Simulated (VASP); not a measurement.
# NaCl (Pm-3m) in VASP: notebook

Runs on NaCl. Level: PBEsol. Tasks: relaxation of cell and atoms, vibrations by finite differences.

All numbers are computed with VASP 6.6.1; they aren't measurements. Logs are shortened: lines on timing, memory, paths and dates and some standing lists are left out, and cuts for length are marked.

## 1. Starting point

The structure is cubic, space group Pm-3m (No. 221). Conventional cell: a = 3.502 Å, b = 3.502 Å, c = 3.502 Å, α = 90.00°, β = 90.00°, γ = 90.00°. Na (site symmetry m-3m) has 8 Cl at 3.03 Å as nearest neighbours. Cl (site symmetry m-3m) has 8 Na at 3.03 Å as nearest neighbours.

Measurements of this composition are mostly on another form, of space group No. 225.

## 2. Relaxation of cell and atoms, PBEsol, target pressure 32 GPa, at which the enthalpy is minimised

INCAR reads:

```
PREC = Accurate ; ENCUT = 700
EDIFF = 1E-7 ; ISMEAR = 0
SIGMA = 0.02 ; LREAL = F
LASPH = T ; NELM = 80
ALGO = Fast ; ISIF = 3
LWAVE = F ; LCHARG = F
GGA = PS ; IBRION = 2
NSW = 80 ; EDIFFG = -0.002
PSTRESS = 320.0
```

KPOINTS reads:

```
regular mesh
0
Gamma
  10 10 10
```

POSCAR reads:

```
NaCl
1.0
    3.5021900000      0.0000000000      0.0000000000
    0.0000000000      3.5021900000      0.0000000000
    0.0000000000      0.0000000000      3.5021900000
Na Cl
1 1
Direct
    0.0000000000      0.0000000000      0.0000000000
    0.5000000000      0.5000000000      0.5000000000
```

Potentials or basis: VASP PAW PBE potentials, release 64 (Na_pv, Cl).

Run with:

```sh
$ cat potpaw_PBE.64/Na_pv/POTCAR potpaw_PBE.64/Cl/POTCAR > POTCAR
$ mpirun -np 1 vasp_std > vasp.out
```

OUTCAR:

```text
PREC = Accurate
   ENCUT = 700
   EDIFF = 1E-7
   ISMEAR = 0
   LREAL = F
   LASPH = T
   NELM = 80
   ISIF = 3
   GGA = PS
   IBRION = 2
   NSW = 80
   EDIFFG = -0.002
   PSTRESS = 320.0

 ion  position               nearest neighbor table
   1  0.000  0.000  0.000-
   2  0.500  0.500  0.500-

  LATTYP: Found a simple cubic cell.
 ALAT       =     3.5021900000

  Lattice vectors:

 A1 = (   3.5021900000,   0.0000000000,   0.0000000000)
 A2 = (   0.0000000000,   3.5021900000,   0.0000000000)
 A3 = (   0.0000000000,   0.0000000000,   3.5021900000)

Analysis of symmetry for initial positions (statically):
=====================================================================
 Subroutine PRICEL returns:
 Original cell was already a primitive cell.

 Routine SETGRP: Setting up the symmetry group for a
 simple cubic supercell.

 Subroutine GETGRP returns: Found 48 space group operations
 (whereof 48 operations were pure point group operations)
 out of a pool of 48 trial point group operations.

The static configuration has the point symmetry O_h .

Analysis of symmetry for dynamics (positions and initial velocities):
=====================================================================
 Subroutine PRICEL returns:
 Original cell was already a primitive cell.

 Routine SETGRP: Setting up the symmetry group for a
 simple cubic supercell.

 Subroutine GETGRP returns: Found 48 space group operations
 (whereof 48 operations were pure point group operations)
 out of a pool of 48 trial point group operations.

The dynamic configuration has the point symmetry O_h .

 Subroutine INISYM returns: Found 48 space group operations
 (whereof 48 operations are pure point group operations),
 and found     1 'primitive' translations

----------------------------------------------------------------------------------------

                                     Primitive cell

  volume of cell :      42.9555

  direct lattice vectors                    reciprocal lattice vectors
     3.502190000  0.000000000  0.000000000     0.285535622  0.000000000  0.000000000
     0.000000000  3.502190000  0.000000000     0.000000000  0.285535622  0.000000000
     0.000000000  0.000000000  3.502190000     0.000000000  0.000000000  0.285535622

  length of vectors
     3.502190000  3.502190000  3.502190000     0.285535622  0.285535622  0.285535622

  position of ions in fractional coordinates (direct lattice)
     0.000000000  0.000000000  0.000000000
     0.500000000  0.500000000  0.500000000

  ion indices of the primitive-cell ions
   primitive index   ion index
                 1           1
                 2           2

----------------------------------------------------------------------------------------

 KPOINTS: regular mesh

Automatic generation of k-mesh.
 Grid dimensions read from file:
 generate k-points for:   10   10   10

 Generating k-lattice:

  Cartesian coordinates                     Fractional coordinates (reciprocal lattice)
     0.028553562  0.000000000  0.000000000     0.100000000  0.000000000  0.000000000
     0.000000000  0.028553562  0.000000000     0.000000000  0.100000000  0.000000000
     0.000000000  0.000000000  0.028553562     0.000000000  0.000000000  0.100000000

  Length of vectors
     0.028553562  0.028553562  0.028553562

  Shift w.r.t. Gamma in fractional coordinates (k-lattice)
     0.000000000  0.000000000  0.000000000

 Subroutine IBZKPT returns following result:
 ===========================================

 Found     56 irreducible k-points:

 Following reciprocal coordinates:
            Coordinates               Weight
  0.000000  0.000000  0.000000      1.000000
  0.100000  0.000000  0.000000      6.000000
  0.200000  0.000000  0.000000      6.000000
  0.300000  0.000000  0.000000      6.000000
  0.400000  0.000000  0.000000      6.000000
  0.500000  0.000000  0.000000      3.000000
[... 16 lines left out ...]
  0.200000  0.100000  0.100000     24.000000
  0.300000  0.100000  0.100000     24.000000
 [... further k-points ...]
   k-points           NKPTS =     56   k-points in BZ     NKDIM =     56   number of bands    NBANDS=     11
   number of dos      NEDOS =    301   number of ions     NIONS =      2
   total plane-waves  NPLWV =  27000
   dimension x,y,z NGX =    30 NGY =   30 NGZ =   30
   dimension x,y,z NGXF=    60 NGYF=   60 NGZF=   60
   ions per type =               1   1
   NGX,Y,Z   is equivalent  to a cutoff of  14.24, 14.24, 14.24 a.u.
   NGXF,Y,Z  is equivalent  to a cutoff of  28.48, 28.48, 28.48 a.u.
 SYSTEM =  unknown system
   PREC   = accura    normal or accurate (medium, high low for compatibility)
   ISTART =      0    job   : 0-new  1-cont  2-samecut
   ICHARG =      2    charge: 1-file 2-atom 10-const
   ISPIN  =      1    spin polarized calculation?
   LNONCOLLINEAR =      F non collinear calculations
   LSORBIT =      F    spin-orbit coupling
   LASPH  =      T    aspherical Exc in radial PAW
   ENCUT  =  700.0 eV  51.45 Ry    7.17 a.u.   7.56  7.56  7.56*2*pi/ulx,y,z
   NELM   =     80;   NELMIN=  2; NELMDL= -5     # of ELM steps
   EDIFF  = 0.1E-06   stopping-criterion for ELM
   LREAL  =      F    real-space projection
   EDIFFG = -.2E-02   stopping-criterion for IOM
   NSW    =     80    number of steps for IOM
   IBRION =      2    ionic relax: 0-MD 1-quasi-New 2-CG
   NFREE  =      1    steps in history (QN), initial steepest desc. (CG)
   ISIF   =      3    stress and relaxation
   ISYM   =      2    0-nonsym 1-usesym 2-fastsym
   POTIM  = 0.5000    time-step for ionic-motion
   TEBEG  =    0.0;   TEEND  =   0.0 temperature during run
   PSTRESS=  320.0 pullay stress
   NELECT =      14.0000    total number of electrons
   NUPDOWN=      -1.0000    fix difference up-down
   EMIN   =  10.00;   EMAX   =-10.00  energy-range for DOS
   EFERMI =   0.00;   METHOD = LEGACY
   ISMEAR =     0;   SIGMA  =   0.02  broadening in eV -4-tet -1-fermi 0-gaus
   EFERMI_NEDOS =   21; number of points for ismear=-14 and -15
   IALGO  =     68    algorithm
   IMIX   =      4    mixing-type and parameters
     AMIX     =   0.40;   BMIX     =  1.00
     AMIX_MAG =   1.60;   BMIX_MAG =  1.00
  volume/ion in A,a.u.               =      21.48       144.94
  Fermi-wavevector in a.u.,A,eV,Ry     =   1.126621  2.129005 17.269530  1.269275
  Thomas-Fermi vector in A             =   2.263304
   LORBIT       =      0    0 simple, 1 ext, 2 COOP (PROOUT), +10 PAW based schemes
   GGA     = PS    functional components
   LHFCALC =     F    Hartree Fock is set to
   AEXX    =    0.0000 exact exchange contribution
   IVDW    =     0    specifies the selected vdW correction
   LEPSILON=     F    determine dielectric tensor
   LRPA    =     F    only Hartree local field effects (RPA)
 conjugate gradient relaxation of ions
 non-spin polarized calculation
 RMM-DIIS sequential band-by-band and
 Gauss-broadening in eV      SIGMA  =   0.02
  energy-cutoff  :      700.00
  volume of cell :       42.96
 maximum number of plane-waves:      1856
   NGX = 15   NGY = 15   NGZ = 15

--------------------------------------- Ionic step        1  -------------------------------------------

 number of electron      13.9999993 magnetization

 Free energy of the ion-electron system (eV)
  ---------------------------------------------------
  ext. energy  EPLUGINS =         0.00000000
  ---------------------------------------------------
  free energy    TOTEN  =        -6.72355625 eV

  energy without entropy =       -6.72355625  energy(sigma->0) =       -6.72355625

 E-fermi :   0.5423     XC(G=0):  -8.5858

 val. band max:        0.3700500897   @ k =   0.5000   0.5000   0.0000
 cond. band min:       4.2070339650   @ k =   0.0000   0.0000   0.0000
 fundamental gap:      3.8369838753
 Fermi energy:         0.5423073146

 k-point     1 :       0.0000    0.0000    0.0000
  band No.  band energies     occupation
      1     -21.5134      2.00000
      2     -21.5134      2.00000
      3     -21.5134      2.00000
      4     -13.0005      2.00000
      5      -0.1302      2.00000
      6      -0.1302      2.00000
      7      -0.1302      2.00000
      8       4.2070      0.00000
      9       8.7808      0.00000
     10       8.7808      0.00000
     11      15.9966      0.00000
[... 309 lines left out ...]
 k-point    24 :       0.3000    0.1000    0.1000
  band No.  band energies     occupation
      1     -21.5397      2.00000
      2     -21.5145      2.00000
      3     -21.5139      2.00000
      4     -12.7135      2.00000
      5      -1.8432      2.00000
      6      -0.2660      2.00000
      7      -0.1823      2.00000
      8       6.4180      0.00000
      9       9.5619      0.00000
     10       9.9166      0.00000
     11      12.2209      0.00000

 [... further k-points ...]

------------------------ aborting loop because EDIFF is reached ----------------------------------------

  FORCE on cell =-STRESS in cart. coord.  units (eV):
  Direction    XX          YY          ZZ          XY          YZ          ZX
  --------------------------------------------------------------------------------------
  -------------------------------------------------------------------------------------
  Total       -0.3184918     -0.3184918     -0.3184918     -0.0000000      0.0000000      0.0000000
  in kB      -11.8792700    -11.8792700    -11.8792700     -0.0000000      0.0000000      0.0000000
  external PRESSURE =    -331.8792700 kB  Pullay stress =     320.0000000 kB
[... 93 lines left out ...]
  FREE ENERGIE OF THE ION-ELECTRON SYSTEM (eV)
  ---------------------------------------------------
  free  energy   TOTEN  =        -5.8668020319 eV

  energy  without entropy=       -5.8668020319  energy(sigma->0) =       -5.86680203

  enthalpy is  TOTEN    =        -0.3937737490 eV   P V=        5.4730282828

[... ionic steps 4 to 7 ...]

--------------------------------------- Ionic step        8  -------------------------------------------

 number of electron      14.0000003 magnetization

------------------------ aborting loop because EDIFF is reached ----------------------------------------

  FORCE on cell =-STRESS in cart. coord.  units (eV):
  Direction    XX          YY          ZZ          XY          YZ          ZX
  --------------------------------------------------------------------------------------
  -------------------------------------------------------------------------------------
  Total        5.3823558      5.3823558      5.3823558      0.0000000      0.0000000     -0.0000000
  in kB      319.1063092    319.1063092    319.1063092      0.0000000      0.0000000     -0.0000000
  external PRESSURE =      -0.8936908 kB  Pullay stress =     320.0000000 kB
[... 61 lines left out ...]
  enthalpy is  TOTEN    =        -0.3964302831 eV   P V=        5.3959297767

--------------------------------------- Ionic step       10  -------------------------------------------

 number of electron      14.0000003 magnetization

 Free energy of the ion-electron system (eV)
  ---------------------------------------------------
  ext. energy  EPLUGINS =         0.00000000
  ---------------------------------------------------
  free energy    TOTEN  =        -5.79161900 eV

  energy without entropy =       -5.79161900  energy(sigma->0) =       -5.79161900

 E-fermi :   4.9576     XC(G=0): -10.8071

 val. band max:        4.7927619798   @ k =   0.5000   0.5000   0.0000
 cond. band min:       9.5022255510   @ k =   0.5000   0.5000   0.0000
 fundamental gap:      4.7094635712
 Fermi energy:         4.9575830138

 k-point     1 :       0.0000    0.0000    0.0000
  band No.  band energies     occupation
      1     -17.3409      2.00000
      2     -17.3409      2.00000
      3     -17.3409      2.00000
      4     -11.0316      2.00000
      5       3.7546      2.00000
      6       3.7546      2.00000
      7       3.7546      2.00000
      8      10.8635      0.00000
      9      12.0098      0.00000
     10      12.0098      0.00000
     11      22.2260      0.00000
[... 309 lines left out ...]
 k-point    24 :       0.3000    0.1000    0.1000
  band No.  band energies     occupation
      1     -17.5049      2.00000
      2     -17.3475      2.00000
      3     -17.3406      2.00000
      4     -10.1523      2.00000
      5       0.5065      2.00000
      6       3.4922      2.00000
      7       3.5315      2.00000
      8      13.1719      0.00000
      9      14.0124      0.00000
     10      15.6391      0.00000
     11      17.2109      0.00000

 [... further k-points ...]

------------------------ aborting loop because EDIFF is reached ----------------------------------------

  FORCE on cell =-STRESS in cart. coord.  units (eV):
  Direction    XX          YY          ZZ          XY          YZ          ZX
  --------------------------------------------------------------------------------------
  -------------------------------------------------------------------------------------
  Total        5.3921934      5.3921934      5.3921934      0.0000000     -0.0000000      0.0000000
  in kB      319.8223867    319.8223867    319.8223867      0.0000000     -0.0000000      0.0000000
  external PRESSURE =      -0.1776133 kB  Pullay stress =     320.0000000 kB
[... 17 lines left out ...]
  FREE ENERGIE OF THE ION-ELECTRON SYSTEM (eV)
  ---------------------------------------------------
  free  energy   TOTEN  =        -5.7916190019 eV

  energy  without entropy=       -5.7916190019  energy(sigma->0) =       -5.79161900

  enthalpy is  TOTEN    =        -0.3964310605 eV   P V=        5.3951879414

 reached required accuracy - stopping structural energy minimisation
```

Wall time 1.8 min (1 thread of Intel Xeon 6975P-C (Granite Rapids), shared host); peak memory 0.2 GiB.

What came out:

- Free energy: -5.7916 eV
- Relaxed volume: 13.51 Å³/atom
- Relaxed cell: a = 3.000 Å, b = 3.000 Å, c = 3.000 Å, α = 90.00°, β = 90.00°, γ = 90.00°
- Space group after relaxing (to 0.05 Å): Pm-3m (No. 221)
- Energy change on relaxing (the enthalpy is what falls): +466.0 meV/atom
- Ionic steps: 10
- Pressure after relaxing: 32.0 GPa
- Band gap on the k mesh: 4.71 eV, direct

Step by step:
| step | energy change (eV) | largest force (eV/Å) | pressure (GPa) | volume (Å³) |
| --- | --- | --- | --- | --- |
| 1 | 0.0000 | 0.0000 | -1.19 | 42.96 |
| 2 | 3.1691 | 0.0000 | 95.25 | 20.81 |
| 3 | 0.8568 | 0.0000 | 29.89 | 27.40 |
| 4 | 0.9146 | 0.0000 | 31.49 | 27.10 |
| 5 | 0.9688 | 0.0000 | 33.01 | 26.83 |
| 6 | 0.9068 | 0.0000 | 31.29 | 27.14 |
| 7 | 0.9328 | 0.0000 | 32.10 | 27.01 |
| 8 | 0.9297 | 0.0000 | 31.91 | 27.02 |
| 9 | 0.9312 | 0.0000 | 31.96 | 27.02 |
| 10 | 0.9319 | 0.0000 | 31.98 | 27.01 |

Final structure:
```
Na Cl
1.0
     3.00047    0.00000    0.00000
     0.00000    3.00047    0.00000
     0.00000    0.00000    3.00047
Na Cl
1 1
Direct
  0.00000 0.00000 0.00000
  0.50000 0.50000 0.50000
```

Levels at points of the mesh, in eV from the valence-band top:
```
           k point  band 4  band 5  band 6  band 7  band 8  band 9  band 10  band 11
(0.00, 0.00, 0.00)  -15.82   -1.04   -1.04   -1.04    6.07    7.22     7.22    17.43
(0.50, 0.00, 0.00)  -14.62   -5.80   -0.61   -0.61    8.43    9.67    12.20    12.56
(0.50, 0.50, 0.00)  -13.97   -4.49   -4.49    0.00    4.71   10.48    12.84    12.84
(0.50, 0.50, 0.50)  -13.09   -3.90   -3.90   -3.90    6.49    6.49     6.49    15.55
```

Caveat: the cell is relaxed towards a set pressure, so the enthalpy falls and the energy may rise; the volume moved by over 15 % at a fixed basis, so the end points are rough; the PAW data sets were made with another functional, which shifts forces and pressure a little.

(Part 1 of 2 ends here.)
